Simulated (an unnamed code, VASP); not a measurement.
# SiO2 in two plane-wave programs, part 2 of 2

Wanted: the spread between two codes on one cell, functional and k mesh. The structure shown is the end of the unnamed-code relaxation below.

VASP 6.6.1 and the unnamed code.

So far. Step 3 (VASP: single point, PBEsol, pair 1): The run ends at a pressure of 1.23 GPa, with forces up to 0.022 eV/Å.

### Step 5. The unnamed code: relaxation, PBEsol

Level of this step: the unnamed code beside VASP: Kohn-Sham DFT, plane waves, PBEsol (unnamed code).

This run makes the geometry at which the two programs are then compared. The cell compared in this pair holds 113.75 Å³, against 112.99 Å³ for the pair before.

The structure compared here is the end of the unnamed-code relaxation.

input.yaml reads:

```yaml
crystal:
  lattice:
    - [4.975018335, 0.0, 0.0]
    - [-2.4875091675, 4.3084922624, 0.0]
    - [0.0, 0.0, 5.3337676]
  atoms:
    - { symbol: Si, position: [0.4704934, 0.0, 0.6666667] }
    - { symbol: Si, position: [0.0, 0.4704934, 0.3333333] }
    - { symbol: Si, position: [0.5295066, 0.5295066, 0.0] }
    - { symbol: O, position: [0.4125915, 0.266715, 0.7857042] }
    - { symbol: O, position: [0.733285, 0.1458765, 0.4523708] }
    - { symbol: O, position: [0.8541235, 0.5874085, 0.1190375] }
    - { symbol: O, position: [0.266715, 0.4125915, 0.2142958] }
    - { symbol: O, position: [0.1458765, 0.733285, 0.5476292] }
    - { symbol: O, position: [0.5874085, 0.8541235, 0.8809625] }
kpoints:
  mp_grid: { grid: [7, 7, 5] }
scf:
  occupations: { method: fermi_dirac, width: 0.02 }
hamiltonian:
  xc: pbesol
  pseudopotentials: { kind: paw, paw: { folder: soft_1 }, xc_functional: pbe }
basis:
  ecutwfc: 600
output:
  forces: true
  stress: true
relax:
  f_tol: 0.005
  max_steps: 70
  cell: { stress_tol: 0.02, p_target: 0, fix: [c, alpha, beta, gamma] }
```

Run with:

```
$ dft run input.yaml --threads 4 --pin off --max-ram 10240MiB --backend cpu --events-out ev --progress --plain --runs-dir out
```

Numbers of over 12 decimals in the logs are rounded to 6 here.

The log of the run:

```text
[...]
Crystal: 9 atoms, lattice volume = 114.328 Å³
Basis set: ecut = 600 eV, 3849 PW (Γ), exchange–correlation on 80×80×90 points (8 copies of the dense FFT grid, shifted against one another)
Bands: 33, of which v1, the nominal top of the filled ones, is band 24 counted from 1 (23 counted from 0)
Symmetry: 2 space group operations
k-points: 72 of 245 (time reversal used)
[...]
- { symbol: Si, position: [0.532160, 0.532160, -1.1030635390909283e-19] }
    - { symbol: O, position: [0.411873, 0.270354, 0.781022] }
    - { symbol: O, position: [0.729646, 0.141520, 0.447688] }
    - { symbol: O, position: [0.858480, 0.588127, 0.114355] }
    - { symbol: O, position: [0.270354, 0.411873, 0.218978] }
    - { symbol: O, position: [0.141520, 0.729646, 0.552312] }
    - { symbol: O, position: [0.588127, 0.858480, 0.885645] }
[key lines of the parts left out:]
SCF converged after 5 iterations
Free energy (F): -5239.892368 eV
Fermi energy:    5.289503 eV
P = ⅓ Tr σ = 0.6246 GPa (6.246 kbar)
```

Together with a second run for the bands (not shown), it took 44 s on 4 threads of Arm Neoverse V2, shared host.

### Step 6. VASP: single point, PBEsol, pair 2

The same cell, functional, mesh and smearing now go to VASP, with its own data sets.

INCAR reads:

```
SYSTEM = SiO2
PREC = Accurate
ENCUT = 600
EDIFF = 1E-06
NELM = 120
ISMEAR = -1
SIGMA = 0.02
LREAL = .FALSE.
ALGO = Normal
GGA = PS
NBANDS = 33
LORBIT = 11
LWAVE = .FALSE.
LCHARG = .FALSE.
ISIF = 2
LASPH = .TRUE.
GGA_COMPAT = .FALSE.
EFERMI = MIDGAP
KPAR = 2
```

POSCAR reads:

```
SiO2
1.0
    4.9623225036      0.0000000000      0.0000000000
   -2.4811612518      4.2974973499      0.0000000000
    0.0000000000      0.0000000000      5.3337676000
Si O
3 6
Direct
    0.4678395562      0.9999999961      0.6666666667
    0.9999999961      0.4678395562      0.3333333333
    0.5321604360      0.5321604360      1.0000000000
    0.4118732706      0.2703535829      0.7810218162
    0.7296464093      0.1415196838      0.4476884829
    0.8584803084      0.5881267216      0.1143551496
    0.2703535829      0.4118732706      0.2189781838
    0.1415196838      0.7296464093      0.5523115171
    0.5881267216      0.8584803084      0.8856448504
```

KPOINTS reads:

```
Automatic mesh
0
Gamma
7 7 5
0 0 0
```

PAW data sets: Si and O (PBE family, release 64).

Run with:

```
$ mpirun -np 2 vasp_std
```

The log of the run:

```text
[banner, memory and clock lines left out]
running    2 mpi-ranks, on    1 nodes
[...]
[... a notice as in an earlier step ...]

 LDA part: xc-table for (Slater+PW92), standard interpolation
 POSCAR, INCAR and KPOINTS ok, starting setup
[...]
entering main loop
       N       E                     dE             d eps       ncg     rms          rms(c)
DAV:   1     0.303158973889E+03    0.30316E+03   -0.27311E+04  2112   0.151E+03
DAV:   2    -0.619761563564E+02   -0.36514E+03   -0.35135E+03  2702   0.322E+02
DAV:   3    -0.823635566238E+02   -0.20387E+02   -0.20298E+02  2624   0.807E+01
DAV:   4    -0.825972021672E+02   -0.23365E+00   -0.23333E+00  2680   0.958E+00
[...]
DAV:  12    -0.740116723870E+02   -0.22930E-05   -0.37166E-05  2655   0.364E-02    0.156E-02
DAV:  13    -0.740116755885E+02   -0.32016E-05   -0.16007E-05  2640   0.211E-02    0.381E-03
DAV:  14    -0.740116760479E+02   -0.45935E-06   -0.58772E-07  1896   0.457E-03
   1 F= -.74011676E+02 E0= -.74011676E+02  d E =0.000000E+00
```

From OUTCAR (step 6):

```text
  Total        0.2027720      0.2027720      1.5294785      0.0000000      0.0000000      0.0000000
  in kB        2.8561687      2.8561687     21.5436493      0.0000000      0.0000000      0.0000000
  external PRESSURE =       9.0853289 kB  Pullay stress =       0.0000000 kB

 POSITION                                       TOTAL-FORCE (eV/Angst)
 -----------------------------------------------------------------------------------
     -0.15959      4.29750      3.55585        -0.020093     -0.000000     -0.000000
      3.80154      2.01054      1.77792         0.010046     -0.017401      0.000000
      1.32038      2.28696      0.00000         0.010046      0.017401     -0.000000
      1.37306      1.16184      4.16579        -0.008547      0.009622     -0.005546
      3.26961      0.60818      2.38787        -0.004060     -0.012213     -0.005546
      2.80082      2.52747      0.60994         0.012606      0.002591     -0.005546
      0.31966      1.77002      1.16798         0.012606     -0.002591      0.005546
     -1.10810      3.13565      2.94590        -0.008547     -0.009622      0.005546
      0.78845      3.68932      4.72382        -0.004060      0.012213      0.005546
 -----------------------------------------------------------------------------------
    total drift:                                0.000071      0.000123     -0.000000

  FREE ENERGIE OF THE ION-ELECTRON SYSTEM (eV)
  ---------------------------------------------------
  free  energy   TOTEN  =       -74.0116760479 eV

  energy  without entropy=      -74.0116760479  energy(sigma->0) =      -74.01167605

[... 1 part as in an earlier step ...]

[... 2 further parts left out ...]
[key lines of the parts left out:]
E-fermi :   3.8569
```

The run ends at a pressure of 0.91 GPa, with forces up to 0.020 eV/Å.

### Step 7. Comparison

The two programs side by side:

| quantity | unnamed code | VASP | difference |
| --- | --- | --- | --- |
| pressure (GPa) | 0.62 | 0.91 | -0.28 |
| gap on the k mesh (eV) | 5.750 | 5.748 | +0.002 |

The largest component of a force difference here is 18 meV/Å. A gap on the mesh is an upper bound, since the band edges may lie between its points.

### Step 8. The unnamed code: relaxation, PBEsol

This run makes the geometry at which the two programs are then compared. The cell compared in this pair holds 114.61 Å³, against 113.75 Å³ for the pair before.

The structure compared here is the end of the unnamed-code relaxation.

input.yaml: that of step 5 with these lines changed.

```diff
@@ -2,5 +2,5 @@
   lattice:
-    - [4.975018335, 0.0, 0.0]
-    - [-2.4875091675, 4.3084922624, 0.0]
-    - [0.0, 0.0, 5.3337676]
+    - [4.9626426675, 0.0, 0.0]
+    - [-2.4813213337, 4.29777462, 0.0]
+    - [0.0, 0.0, 5.3881938]
   atoms:
@@ -27,2 +27,6 @@
   stress: true
+  write_density: true
+  write_potential: true
+  elf: true
+  volumetric_format: npy
 relax:
```

Run with:

```
$ dft run input.yaml --threads 4 --pin off --max-ram 10240MiB --backend cpu --events-out ev --progress --plain --runs-dir out
```

The log of the run:

```text
[...]
Crystal: 9 atoms, lattice volume = 114.921 Å³
Basis set: ecut = 600 eV, 3861 PW (Γ), exchange–correlation on 80×80×90 points (8 copies of the dense FFT grid, shifted against one another)
Bands: 33, of which v1, the nominal top of the filled ones, is band 24 counted from 1 (23 counted from 0)
Symmetry: 2 space group operations
k-points: 72 of 245 (time reversal used)
[...]
- { symbol: Si, position: [0.530896, 0.530896, 1.6777288123040777e-19] }
    - { symbol: O, position: [0.412204, 0.268640, 0.783318] }
    - { symbol: O, position: [0.731360, 0.143564, 0.449984] }
    - { symbol: O, position: [0.856436, 0.587797, 0.116651] }
    - { symbol: O, position: [0.268640, 0.412204, 0.216682] }
    - { symbol: O, position: [0.143564, 0.731360, 0.550016] }
    - { symbol: O, position: [0.587797, 0.856436, 0.883349] }
[key lines of the parts left out:]
SCF converged after 4 iterations
Free energy (F): -5239.902390 eV
Fermi energy:    5.206214 eV
P = ⅓ Tr σ = 0.3078 GPa (3.078 kbar)
```

Together with a second run for the bands (not shown), it took 50 s on 4 threads of Arm Neoverse V2, shared host.

### Step 9. VASP: single point, PBEsol, pair 3

The same cell, functional, mesh and smearing now go to VASP, with its own data sets.

INCAR is that of step 6.

POSCAR reads:

```
SiO2
1.0
    4.9558878896      0.0000000000      0.0000000000
   -2.4779439448      4.2919248107      0.0000000000
    0.0000000000      0.0000000000      5.3881938000
Si O
3 6
Direct
    0.4691037735      0.9999999820      0.6666666667
    0.9999999820      0.4691037735      0.3333333333
    0.5308961905      0.5308961905      1.0000000000
    0.4122035065      0.2686396406      0.7833178407
    0.7313603234      0.1435638479      0.4499845073
    0.8564361161      0.5877964575      0.1166511740
    0.2686396406      0.4122035065      0.2166821593
    0.1435638479      0.7313603234      0.5500154927
    0.5877964575      0.8564361161      0.8833488260
```

KPOINTS is that of step 6.

Run with:

```
$ mpirun -np 2 vasp_std
```

The log of the run:

```text
[... set-up lines as in an earlier step ...]
 entering main loop
       N       E                     dE             d eps       ncg     rms          rms(c)
DAV:   1     0.302204694550E+03    0.30220E+03   -0.27197E+04  2112   0.151E+03
DAV:   2    -0.622217859243E+02   -0.36443E+03   -0.35228E+03  2782   0.321E+02
DAV:   3    -0.823989063887E+02   -0.20177E+02   -0.20097E+02  2655   0.800E+01
DAV:   4    -0.826260111445E+02   -0.22710E+00   -0.22683E+00  2664   0.944E+00
[...]
DAV:  12    -0.740240706945E+02   -0.28927E-05   -0.36076E-05  2648   0.358E-02    0.162E-02
DAV:  13    -0.740240739239E+02   -0.32295E-05   -0.16949E-05  2648   0.217E-02    0.387E-03
DAV:  14    -0.740240743944E+02   -0.47043E-06   -0.60364E-07  1888   0.463E-03
   1 F= -.74024074E+02 E0= -.74024074E+02  d E =0.000000E+00
```

OUTCAR, selected parts (step 9):

```text
  Total        0.1926751      0.1926751      0.8686950      0.0000000     -0.0000000      0.0000000
  in kB        2.6935149      2.6935149     12.1439817      0.0000000     -0.0000000      0.0000000
  external PRESSURE =       5.8436705 kB  Pullay stress =       0.0000000 kB

 POSITION                                       TOTAL-FORCE (eV/Angst)
 -----------------------------------------------------------------------------------
     -0.15312      4.29192      3.59213        -0.017145      0.000000      0.000000
      3.79347      2.01336      1.79606         0.008573     -0.014848      0.000000
      1.31553      2.27857      0.00000         0.008573      0.014848      0.000000
      1.37716      1.15298      4.22067        -0.008492      0.008709     -0.005883
      3.26880      0.61617      2.42460        -0.003296     -0.011708     -0.005883
      2.78787      2.52278      0.62854         0.011788      0.003000     -0.005883
      0.30993      1.76915      1.16753         0.011788     -0.003000      0.005883
     -1.10078      3.13894      2.96359        -0.008492     -0.008709      0.005883
      0.79085      3.67576      4.75965        -0.003296      0.011708      0.005883
 -----------------------------------------------------------------------------------
    total drift:                                0.000330      0.000571     -0.000000

  FREE ENERGIE OF THE ION-ELECTRON SYSTEM (eV)
  ---------------------------------------------------
  free  energy   TOTEN  =       -74.0240743944 eV

  energy  without entropy=      -74.0240743944  energy(sigma->0) =      -74.02407439

[... 1 part as in an earlier step ...]

[... 2 further parts left out ...]
[key lines of the parts left out:]
E-fermi :   3.7835
```

The run ends at a pressure of 0.58 GPa, with forces up to 0.017 eV/Å.

### Step 10. Comparison

Both answers:

| quantity | unnamed code | VASP | difference |
| --- | --- | --- | --- |
| pressure (GPa) | 0.31 | 0.58 | -0.28 |
| gap on the k mesh (eV) | 5.742 | 5.739 | +0.002 |

The largest component of a force difference here is 17 meV/Å. A gap on the mesh is an upper bound, since the band edges may lie between its points.

### Step 11. Results

- difference in gap on the k mesh (single point, PBEsol, pair 1): 0.0022 eV
- r.m.s. force difference (single point, PBEsol, pair 1): 9.6 meV/Å
- difference in gap on the k mesh (single point, PBEsol, pair 2): 0.0021 eV
- r.m.s. force difference (single point, PBEsol, pair 2): 9.1 meV/Å
- difference in gap on the k mesh (single point, PBEsol, pair 3): 0.0021 eV
- r.m.s. force difference (single point, PBEsol, pair 3): 8.5 meV/Å

The r.m.s. force difference is 9.6 meV/Å (single point, PBEsol, pair 1), within the 12 meV/Å picked in this series as the mark of a large difference. 4 further pairs of this series are not shown here. Such differences can come from data sets, numerical settings and the points named under the comparisons, not from the functional's error against experiment.

[Lines on the potential files, build, host, timing and source positions are cut from VASP's logs without a mark.]

[Logs are printed without paths, hosts, clocks, repeated set-up lines and the standing remarks that a program may print on its own settings, such as how far it seeks lower states.]

[Hosts, paths, dates, database ids (printed as entryN), source tags and the programs' standing remarks are cut or masked in the printed files.]

[VASP runs that did not converge can be left out without a line of their own.]
